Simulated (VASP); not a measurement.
Here is a VASP 6.6.1 calculation.

File INCAR:

```
SYSTEM = Li
ALGO = Normal ; EDIFF = 1E-6
ENCUT = 520 ; GGA = CA
ISIF = 2 ; ISMEAR = -1
LASPH = .True. ; LCHARG = .True.
LELF = .True. ; LREAL = .False.
LVHAR = .True. ; LWAVE = .False.
NBANDS = 8 ; NELM = 80
PREC = Accurate ; SIGMA = 0.05
```

Contents of KPOINTS:

```
k-points
0
Gamma
  11 11 11
  0 0 0
```

Contents of POSCAR:

```
Li
1.0
   -1.7546500000      1.7546500000      1.7546500000
    1.7546500000     -1.7546500000      1.7546500000
    1.7546500000      1.7546500000     -1.7546500000
Li
1
Direct
    0.0000000000      0.0000000000      0.0000000000
```

Potentials or basis: VASP PAW LDA potentials, release 64 (Li_sv).

Run with:

```bash
$ cat potpaw_LDA.64/Li_sv/POTCAR > POTCAR
$ mpirun -np 1 vasp_std > vasp.out
```

(1) What does it give for the band gap on the k mesh?

## Answers

(1) none (metal or under the smearing width).

Time and hardware: the LDA single point behind this needed 6.2 s on one MPI rank of AMD EPYC 9R45 (Zen 5). The host was shared with other jobs.
